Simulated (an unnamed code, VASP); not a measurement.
# Cross-check of Si2Ni between VASP and the unnamed code, part 2 of 2

Aim: how closely do two programs agree when they are given the same cell, functional and k mesh? The cell is taken from a series of runs on this material, whose earlier steps may have relaxed, scaled, displaced or heated it; both programs get it as it stands.

VASP 6.6.1 and the unnamed code.

So far: The starting structure; the unnamed code: zone-centre phonons, PBEsol.

### Step 3. VASP: zone-centre phonons, PBEsol

Level of this step: PBEsol, no spin polarisation; plane waves and PAW (Si, Ni) (VASP).

The same cell, functional, mesh and smearing now go to VASP, with its own data sets.

Lines of VASP's logs that name or quote its potential files are left out.

Input file INCAR:

```
SYSTEM = Si2Ni
PREC = Accurate
ENCUT = 600
EDIFF = 1E-08
NELM = 120
ISMEAR = 1
SIGMA = 0.2
LREAL = .FALSE.
ALGO = Normal
GGA = PS
NBANDS = 15
LASPH = .TRUE.
LORBIT = 11
LWAVE = .FALSE.
LCHARG = .FALSE.
ISIF = 2
IBRION = 8
GGA_COMPAT = .FALSE.
KPAR = 2
```

Input file POSCAR:

```
Si2Ni
1.0
    0.0000000000      2.6623942482      2.7756375133
    2.6623942482      0.0000000000      2.7756375133
    2.6623942482      2.6623942482      0.0000000000
Si Ni
2 1
Direct
    0.2500000000      0.2500000000      0.2500000000
    0.7500000000      0.7500000000      0.7500000000
    0.0000000000      0.0000000000      0.0000000000
```

Input file KPOINTS:

```
Automatic mesh
0
Gamma
16 16 16
0 0 0
```

The projector-augmented-wave data sets are Si and Ni (PBE family, release 64).

Started as:

```console
$ mpirun -np 2 vasp_std
```

Numbers of over 12 decimals in the logs are rounded to 6 here.

What it wrote:

```text
[banner, memory and clock lines left out]
running    2 mpi-ranks, on    1 nodes
 distrk:  each k-point on    1 cores,    2 groups
 distr:  one band on    1 cores,    1 groups

 POSCAR found type information on POSCAR SiNi
 POSCAR found :  2 types and       3 ions
|                                                                             |
|               ----> ADVICE to this user running VASP <----                  |
|                                                                             |
|     You enforced a specific xc type in the INCAR file but a different       |
|     [... a line on the potential file left out ...]
|     I HOPE YOU KNOW WHAT YOU ARE DOING!                                     |
|                                                                             |

 LDA part: xc-table for (Slater+PW92), standard interpolation
 POSCAR, INCAR and KPOINTS ok, starting setup
 FFT: planning ... GRIDC
 FFT: planning ... GRID_SOFT
 FFT: planning ... GRID
 WAVECAR not read
 entering main loop
       N       E                     dE             d eps       ncg     rms          rms(c)
DAV:   1     0.715819295888E+02    0.71582E+02   -0.86449E+03 10494   0.138E+03
DAV:   2    -0.171519970636E+02   -0.88734E+02   -0.81990E+02 11205   0.241E+02
DAV:   3    -0.211806074249E+02   -0.40286E+01   -0.39363E+01 13930   0.557E+01
DAV:   4    -0.212488955811E+02   -0.68288E-01   -0.68202E-01 12323   0.675E+00
DAV:   5    -0.212506650055E+02   -0.17694E-02   -0.17692E-02 13952   0.116E+00    0.172E+01
DAV:   6    -0.263079615425E+02   -0.50573E+01   -0.48262E+01 11303   0.168E+02    0.259E+01
DAV:   7    -0.191323462581E+02    0.71756E+01   -0.14454E+01 13124   0.104E+02    0.410E+00
DAV:   8    -0.190229116806E+02    0.10943E+00   -0.20356E+00 15209   0.230E+01    0.267E+00
DAV:   9    -0.189756659031E+02    0.47246E-01   -0.27914E-01 13076   0.964E+00    0.675E-01
DAV:  10    -0.189732062308E+02    0.24597E-02   -0.98219E-03 15207   0.199E+00    0.309E-01
DAV:  11    -0.189730009573E+02    0.20527E-03   -0.10578E-03 16329   0.376E-01    0.538E-02
DAV:  12    -0.189730199551E+02   -0.18998E-04   -0.47743E-05 13020   0.858E-02    0.259E-02
DAV:  13    -0.189730148386E+02    0.51166E-05   -0.16907E-05 13925   0.103E-01    0.637E-03
DAV:  14    -0.189730148525E+02   -0.13914E-07   -0.14332E-06 12129   0.977E-03    0.317E-03
DAV:  15    -0.189730148411E+02    0.11371E-07   -0.23539E-07 14345   0.115E-02    0.510E-04
DAV:  16    -0.189730148919E+02   -0.50728E-07   -0.33378E-08 10858   0.130E-03    0.235E-04
DAV:  17    -0.189730148952E+02   -0.33115E-08   -0.32334E-10  6908   0.251E-04
   1 F= -.18973015E+02 E0= -.18973139E+02  d E =0.373247E-03
 Linear response reoptimize wavefunctions to high precision
DAV:   1    -0.189730149003E+02   -0.51441E-08   -0.13692E-10  7349   0.223E-04
DAV:   2    -0.189730149003E+02   -0.21146E-10   -0.90316E-11  6292   0.101E-04
 Linear response DOF=           4
 Linear response progress:
  Degree of freedom:   1/  4
       N       E                     dE             d eps       ncg     rms          rms(c)
RMM:   1    -0.200802111726E-01   -0.20080E-01    0.32642E-02 83607   0.120E+00
RMM:   2    -0.176417177736E-01    0.24385E-02   -0.12245E-03 48779   0.526E-01    0.936E-02
RMM:   3    -0.177941777019E-01   -0.15246E-03   -0.42960E-04 55371   0.147E-01    0.508E-02
RMM:   4    -0.179414485229E-01   -0.14727E-03   -0.59500E-05 52695   0.563E-02    0.819E-03
RMM:   5    -0.179309495887E-01    0.10499E-04   -0.39979E-06 57485   0.148E-02    0.470E-03
RMM:   6    -0.179194014535E-01    0.11548E-04   -0.57517E-07 58009   0.520E-03    0.852E-04
RMM:   7    -0.179216188848E-01   -0.22174E-05   -0.75165E-08 53073   0.237E-03    0.749E-04
RMM:   8    -0.179232599396E-01   -0.16411E-05    0.30665E-09 53213   0.122E-03    0.349E-04
RMM:   9    -0.179222217409E-01    0.10382E-05   -0.38167E-09 58176   0.396E-04    0.530E-05
RMM:  10    -0.179221500137E-01    0.71727E-07   -0.86578E-10 60161   0.109E-04    0.150E-05
RMM:  11    -0.179220999258E-01    0.50088E-07   -0.58089E-10 59770   0.375E-05    0.661E-06
RMM:  12    -0.179221035735E-01   -0.36478E-08   -0.16341E-10 60509   0.158E-05    0.187E-06
 first order change of Fermi-energy  -0.20374E-04
 force on displaced ion       1 direction 1 :  -8.517   0.000   0.000
 Linear response progress:
  Degree of freedom:   2/  4
       N       E                     dE             d eps       ncg     rms          rms(c)
RMM:   1    -0.200974471318E-01   -0.20097E-01    0.26103E-02 45853   0.121E+00
RMM:   2    -0.174807356360E-01    0.26167E-02   -0.96973E-04 27947   0.527E-01    0.874E-02
RMM:   3    -0.176549564664E-01   -0.17422E-03   -0.43467E-04 31264   0.149E-01    0.486E-02
RMM:   4    -0.177917857887E-01   -0.13683E-03   -0.55917E-05 29359   0.568E-02    0.758E-03
RMM:   5    -0.177815256626E-01    0.10260E-04   -0.37556E-06 32276   0.151E-02    0.471E-03
RMM:   6    -0.177664455827E-01    0.15080E-04   -0.97989E-07 29570   0.832E-03    0.283E-03
RMM:   7    -0.177664841433E-01   -0.38561E-07    0.20141E-09 27795   0.546E-03    0.504E-04
RMM:   8    -0.177696106735E-01   -0.31265E-05   -0.34172E-08 32509   0.138E-03    0.364E-04
RMM:   9    -0.177690549931E-01    0.55568E-06   -0.73473E-09 32878   0.441E-04    0.761E-05
RMM:  10    -0.177687950757E-01    0.25992E-06    0.49839E-09 33519   0.186E-04    0.308E-05
RMM:  11    -0.177687798882E-01    0.15188E-07   -0.81773E-10 32414   0.676E-05    0.745E-06
RMM:  12    -0.177687900648E-01   -0.10177E-07   -0.27690E-10 34040   0.225E-05    0.296E-06
RMM:  13    -0.177687860413E-01    0.40235E-08    0.18520E-10 33180   0.102E-05    0.625E-07
 first order change of Fermi-energy  -0.10124E-03
 force on displaced ion       1 direction 3 :  -0.000  -0.000  -7.267
 Linear response progress:
  Degree of freedom:   3/  4
       N       E                     dE             d eps       ncg     rms          rms(c)
RMM:   1    -0.191715571504E+00   -0.19172E+00   -0.11035E-01 29266   0.254E+00
RMM:   2    -0.187905255133E+00    0.38103E-02   -0.23788E-03 26466   0.611E-01    0.202E-01
RMM:   3    -0.187741619928E+00    0.16364E-03   -0.32425E-04 29436   0.136E-01    0.119E-01
RMM:   4    -0.188355957680E+00   -0.61434E-03   -0.37026E-04 30952   0.135E-01    0.751E-03
RMM:   5    -0.188312980041E+00    0.42978E-04   -0.62564E-06 32032   0.248E-02    0.434E-03
RMM:   6    -0.188297084999E+00    0.15895E-04   -0.56215E-07 32233   0.587E-03    0.131E-03
RMM:   7    -0.188291480846E+00    0.56042E-05   -0.70256E-08 28951   0.268E-03    0.709E-04
RMM:   8    -0.188286175317E+00    0.53055E-05   -0.56030E-09 31685   0.113E-03    0.219E-04
RMM:   9    -0.188284139657E+00    0.20357E-05   -0.98872E-10 32708   0.294E-04    0.328E-05
RMM:  10    -0.188283782243E+00    0.35741E-06   -0.29708E-10 33521   0.912E-05    0.148E-05
RMM:  11    -0.188283786702E+00   -0.44588E-08    0.31379E-10 33891   0.352E-05    0.358E-06
 first order change of Fermi-energy   0.28490E-04
 force on displaced ion       3 direction 1 :  -9.826   0.000   0.000
 Linear response progress:
  Degree of freedom:   4/  4
       N       E                     dE             d eps       ncg     rms          rms(c)
RMM:   1    -0.192599363762E+00   -0.19260E+00   -0.11365E-01 16487   0.255E+00
RMM:   2    -0.188159821779E+00    0.44395E-02   -0.25056E-03 14886   0.622E-01    0.203E-01
RMM:   3    -0.187982757091E+00    0.17706E-03   -0.33299E-04 16561   0.137E-01    0.120E-01
RMM:   4    -0.188563871868E+00   -0.58111E-03   -0.37282E-04 17433   0.135E-01    0.780E-03
RMM:   5    -0.188525445895E+00    0.38426E-04   -0.67058E-06 17813   0.255E-02    0.494E-03
RMM:   6    -0.188520239880E+00    0.52060E-05   -0.66771E-07 15923   0.948E-03    0.379E-03
RMM:   7    -0.188509627095E+00    0.10613E-04   -0.31092E-07 17439   0.581E-03    0.680E-04
RMM:   8    -0.188503607057E+00    0.60200E-05   -0.21177E-08 18451   0.122E-03    0.268E-04
RMM:   9    -0.188501161410E+00    0.24456E-05   -0.18447E-09 17672   0.334E-04    0.435E-05
RMM:  10    -0.188500844143E+00    0.31727E-06   -0.64917E-10 18551   0.110E-04    0.177E-05
RMM:  11    -0.188500768061E+00    0.76082E-07   -0.99750E-10 18972   0.430E-05    0.571E-06
RMM:  12    -0.188500695221E+00    0.72840E-07   -0.67895E-10 18976   0.186E-05    0.153E-06
RMM:  13    -0.188500711697E+00   -0.16476E-07   -0.36340E-10 18479   0.117E-05    0.408E-07
RMM:  14    -0.188500714452E+00   -0.27551E-08   -0.10306E-09 13664   0.913E-06    0.103E-07
 first order change of Fermi-energy  -0.39769E-03
 force on displaced ion       3 direction 3 :   0.000   0.000 -10.214
 Linear response finished
```

Parts of OUTCAR (step 3):

```text
ion  position               nearest neighbor table
   1  0.250  0.250  0.250-   3 2.34   3 2.34   3 2.34   3 2.34   2 2.66   2 2.66   2 2.66   2 2.66
                             2 2.78   2 2.78
   2  0.750  0.750  0.750-   3 2.34   3 2.34   3 2.34   3 2.34   1 2.66   1 2.66   1 2.66   1 2.66
                             1 2.78   1 2.78
   3  0.000  0.000  0.000-   2 2.34   1 2.34   2 2.34   1 2.34   2 2.34   2 2.34   1 2.34   1 2.34

  LATTYP: Found a body centered tetragonal cell.
 ALAT       =     3.7651940542
 C/A-ratio  =     1.4743662469

 Subroutine GETGRP returns: Found 16 space group operations
 (whereof 16 operations were pure point group operations)

The static configuration has the point symmetry D_4h.

 Found    349 irreducible k-points:

   k-points           NKPTS =    349   k-points in BZ     NKDIM =    349   number of bands    NBANDS=     15

   dimension x,y,z NGX =    32 NGY =   32 NGZ =   30
   dimension x,y,z NGXF=    64 NGYF=   64 NGZF=   60

   ENCUT  =  600.0 eV  44.10 Ry    6.64 a.u.   7.68  7.68  7.52*2*pi/ulx,y,z

   NELECT =      18.0000    total number of electrons

 k-points in reciprocal lattice and weights: Automatic mesh
   0.00000000  0.00000000  0.00000000       0.000
   0.06250000  0.00000000  0.00000000       0.002
   0.12500000  0.00000000  0.00000000       0.002
   0.18750000 -0.00000000  0.00000000       0.002
   0.25000000  0.00000000  0.00000000       0.002
   0.31250000  0.00000000  0.00000000       0.002
   0.37500000 -0.00000000  0.00000000       0.002
   0.43750000  0.00000000  0.00000000       0.002
   0.50000000  0.00000000  0.00000000       0.001
[...]
-0.31250000  0.18750000  0.50000000       0.001
  -0.25000000  0.25000000  0.50000000       0.000

 average (electrostatic) potential at core
       1 -79.5921       2 -79.5921       3 -82.0890

  Total        0.0258795      0.0258795     -0.5601479      0.0000000      0.0000000      0.0000000
  in kB        1.0537284      1.0537284    -22.8074008      0.0000000      0.0000000      0.0000000
  external PRESSURE =      -6.8999814 kB  Pullay stress =       0.0000000 kB

  energy-cutoff  :      600.00
  volume of cell :       39.35
      direct lattice vectors                 reciprocal lattice vectors
     0.000000000  2.662394248  2.775637513    -0.187800886  0.187800886  0.180138796
     2.662394248  0.000000000  2.775637513     0.187800886 -0.187800886  0.180138796
     2.662394248  2.662394248  0.000000000     0.187800886  0.187800886 -0.180138796

 POSITION                                       TOTAL-FORCE (eV/Angst)
 -----------------------------------------------------------------------------------
      1.33120      1.33120      1.38782        -0.000000     -0.000000      0.000000
      3.99359      3.99359      4.16346         0.000000      0.000000      0.000000
      0.00000      0.00000      0.00000        -0.000000     -0.000000     -0.000000
 -----------------------------------------------------------------------------------
    total drift:                                0.000000     -0.000000      0.000000

 Eigenvectors and eigenvalues of the dynamical matrix
 ----------------------------------------------------

   1 f  =   10.266338 THz    64.505305 2PiTHz  342.448179 cm-1    42.458144 meV
             X         Y         Z           dx          dy          dz
      1.331197  1.331197  1.387819     0.707107   -0.000000   -0.000000
      3.993591  3.993591  4.163456    -0.707107    0.000000    0.000000
      0.000000  0.000000  0.000000    -0.000000    0.000000    0.000000

   2 f  =   10.266338 THz    64.505305 2PiTHz  342.448179 cm-1    42.458144 meV
             X         Y         Z           dx          dy          dz
      1.331197  1.331197  1.387819    -0.000000   -0.707107   -0.000000
      3.993591  3.993591  4.163456     0.000000    0.707107    0.000000
      0.000000  0.000000  0.000000     0.000000   -0.000000    0.000000

   3 f  =    9.330596 THz    58.625867 2PiTHz  311.235197 cm-1    38.588229 meV
             X         Y         Z           dx          dy          dz
      1.331197  1.331197  1.387819     0.000000    0.000000    0.505683
      3.993591  3.993591  4.163456     0.000000    0.000000    0.505683
      0.000000  0.000000  0.000000     0.000000    0.000000   -0.698977

   4 f  =    9.151305 THz    57.499348 2PiTHz  305.254693 cm-1    37.846741 meV
             X         Y         Z           dx          dy          dz
      1.331197  1.331197  1.387819     0.296187   -0.409855    0.000000
      3.993591  3.993591  4.163456     0.296187   -0.409855   -0.000000
      0.000000  0.000000  0.000000    -0.409415    0.566537    0.000000

   5 f  =    9.151305 THz    57.499348 2PiTHz  305.254693 cm-1    37.846741 meV
             X         Y         Z           dx          dy          dz
      1.331197  1.331197  1.387819    -0.409855   -0.296187   -0.000000
      3.993591  3.993591  4.163456    -0.409855   -0.296187    0.000000
      0.000000  0.000000  0.000000     0.566537    0.409415    0.000000

   6 f  =    9.052506 THz    56.878575 2PiTHz  301.959108 cm-1    37.438141 meV
             X         Y         Z           dx          dy          dz
      1.331197  1.331197  1.387819     0.000000   -0.000000   -0.707107
      3.993591  3.993591  4.163456     0.000000   -0.000000    0.707107
      0.000000  0.000000  0.000000    -0.000000    0.000000    0.000000

   7 f/i=    0.004082 THz     0.025648 2PiTHz    0.136160 cm-1     0.016882 meV
             X         Y         Z           dx          dy          dz
      1.331197  1.331197  1.387819    -0.144052   -0.472801    0.000000
      3.993591  3.993591  4.163456    -0.144052   -0.472801    0.000000
      0.000000  0.000000  0.000000    -0.208426   -0.684086    0.000000

   8 f/i=    0.004082 THz     0.025648 2PiTHz    0.136160 cm-1     0.016882 meV
             X         Y         Z           dx          dy          dz
      1.331197  1.331197  1.387819    -0.472801    0.144052   -0.000000
      3.993591  3.993591  4.163456    -0.472801    0.144052    0.000000
      0.000000  0.000000  0.000000    -0.684086    0.208426    0.000000

   9 f/i=    0.004299 THz     0.027011 2PiTHz    0.143395 cm-1     0.017779 meV
             X         Y         Z           dx          dy          dz
      1.331197  1.331197  1.387819     0.000000    0.000000   -0.494252
      3.993591  3.993591  4.163456     0.000000    0.000000   -0.494252
      0.000000  0.000000  0.000000     0.000000    0.000000   -0.715144

 ELASTIC MODULI CONTR FROM IONIC RELAXATION (kBar)
 Direction    XX          YY          ZZ          XY          YZ          ZX
 --------------------------------------------------------------------------------
 XX           0.0000      0.0000      0.0000      0.0000      0.0000      0.0000
 YY           0.0000      0.0000      0.0000      0.0000      0.0000      0.0000
 ZZ           0.0000      0.0000      0.0000      0.0000      0.0000      0.0000
 XY           0.0000      0.0000      0.0000   -369.8834     -0.0000      0.0000
 YZ           0.0000      0.0000      0.0000     -0.0000   -362.7528      0.0000
 ZX           0.0000      0.0000      0.0000      0.0000      0.0000   -351.4259
 --------------------------------------------------------------------------------
```

This run has no spin polarisation, so a moment on Ni, if there is one, isn't seen.

### Step 4. Side by side

Known differences besides the potentials themselves: the data sets hold 26 valence electrons in the unnamed code (on its PAW soft_1 files) and 18 in VASP; the cutoff is 420 eV in the unnamed code and 600 eV in VASP; the unnamed code makes its cores anew for this functional, VASP keeps those of its PBE data sets. Total energies have different zeros and are not compared.

Compared:

```csv
quantity,unnamed code,VASP,difference
optical mode 1 (cm⁻¹),302.3,302.0,+0.11 %
optical mode 2 to 3 (cm⁻¹),304.6,305.3,-0.21 %
optical mode 4 (cm⁻¹),310.4,311.2,-0.27 %
optical mode 5 to 6 (cm⁻¹),342.4,342.4,-0.01 %
```

Modes are paired by rising frequency, not by their patterns, so a pair may set unlike modes beside each other; they are those without the splitting of longitudinal modes.

### Step 5. Results

| Quantity | Value |
| --- | --- |
| r.m.s. difference of the optical zone-centre modes, each program's sorted by frequency (zone-centre phonons, PBEsol) | 0.52 cm⁻¹ |

**Reading.** The r.m.s. difference of the optical zone-centre modes, each program's sorted by frequency is 0.52 cm⁻¹ (zone-centre phonons, PBEsol). The data sets hold unlike numbers of valence electrons (26 in the unnamed code and 18 in VASP), so part of the differences may come from the potentials. Such differences can come from data sets, numerical settings and the points named under the comparisons, not from the functional's error against experiment.

[Lines on the potential files, build, host, timing and source positions are cut from VASP's logs without a mark.]

[Logs are printed without paths, hosts, clocks, repeated set-up lines and the standing remarks that a program may print on its own settings, such as how far it seeks lower states.]

[Hosts, paths, dates, database ids (printed as entryN), source tags and the programs' standing remarks are cut or masked in the printed files.]

[VASP runs that did not converge can be left out without a line of their own.]
